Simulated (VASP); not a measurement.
Wanted: the native input for a VASP 6.6.1 run.

```
Task                   : single point
Functional             : PBE
Potentials or basis    : VASP PAW PBE potentials, release 64 (La, P)
Cutoff                 : 520 eV
k mesh                 : 2 × 2 × 2
Occupations            : gaussian, width 0.1 eV
Spin                   : no spin polarisation
Dipole correction      : no
Further INCAR settings : LREAL = Auto; ALGO = Fast; EDIFF = 1e-06; NBANDS = 72
```

The structure of La7P8 (a cell with a defect) lies in POSCAR:

```
La7P8
1.0
    0.0000000000      6.0430460000      6.0430460000
    6.0430460000      0.0000000000      6.0430460000
    6.0430460000      6.0430460000      0.0000000000
La P
7 8
Direct
    0.0118858106     -0.0313744923      0.0080681994
    0.0275984164      0.0011033343      0.4999021189
   -0.2502204186      0.5010187743     -0.0000263940
    0.0118940018      0.5092958088      0.4674314907
    0.4876198195      0.0335711494     -0.0082885353
    0.4718674986      0.0010441754      0.4999587956
    0.4875849861      0.4929279870      0.5323716715
    0.2497280345      0.2568947845      0.2441176188
    0.2090798250      0.2608135037      0.7596662345
    0.2904533575      0.7413122455      0.2401734159
    0.2497127277      0.7452436238      0.7557464398
    0.7497311786      0.1842734608      0.3166984001
    0.7709381990      0.2608305480      0.7596839408
    0.7285410371      0.7413572559      0.2402109797
    0.7497296893      0.8177973492      0.6832501358
```

These files were run (other wordings do the same):

INCAR

```
PREC     = Accurate       # precision mode
ENCUT    = 520            # plane-wave cutoff, eV
EDIFF    = 1E-6           # SCF threshold, eV
ISMEAR   = 0              # smearing method
SIGMA    = 0.1            # smearing width, eV
LREAL    = Auto         
LASPH    = True           # aspherical terms in the spheres
NELM     = 80             # most SCF steps
ALGO     = Fast           # electronic algorithm
ISIF     = 2              # what is computed and relaxed
LWAVE    = False          # write WAVECAR
LCHARG   = False          # write CHGCAR
GGA      = PE             # functional
NBANDS   = 72             # bands
```

KPOINTS

```
regular mesh
0
Gamma
  2 2 2
```

Potentials or basis: VASP PAW PBE potentials, release 64 (La, P).

The run is started by

```bash
$ cat potpaw_PBE.64/La/POTCAR potpaw_PBE.64/P/POTCAR > POTCAR
$ mpirun -np 1 vasp_std > vasp.out
```

It gave:

```
Pressure               : 0.2 GPa
Largest force          : 0.069 eV/Å
Band gap on the k mesh : none (metal or under the smearing width)
```

Caveat: the k mesh is coarse (spacing up to 0.45 Å⁻¹), so the values aren't converged.

It took 26 min on 1 thread of Intel(R) Xeon(R) 6975P-C (Granite Rapids), on a shared host, peak memory 0.68 GiB.
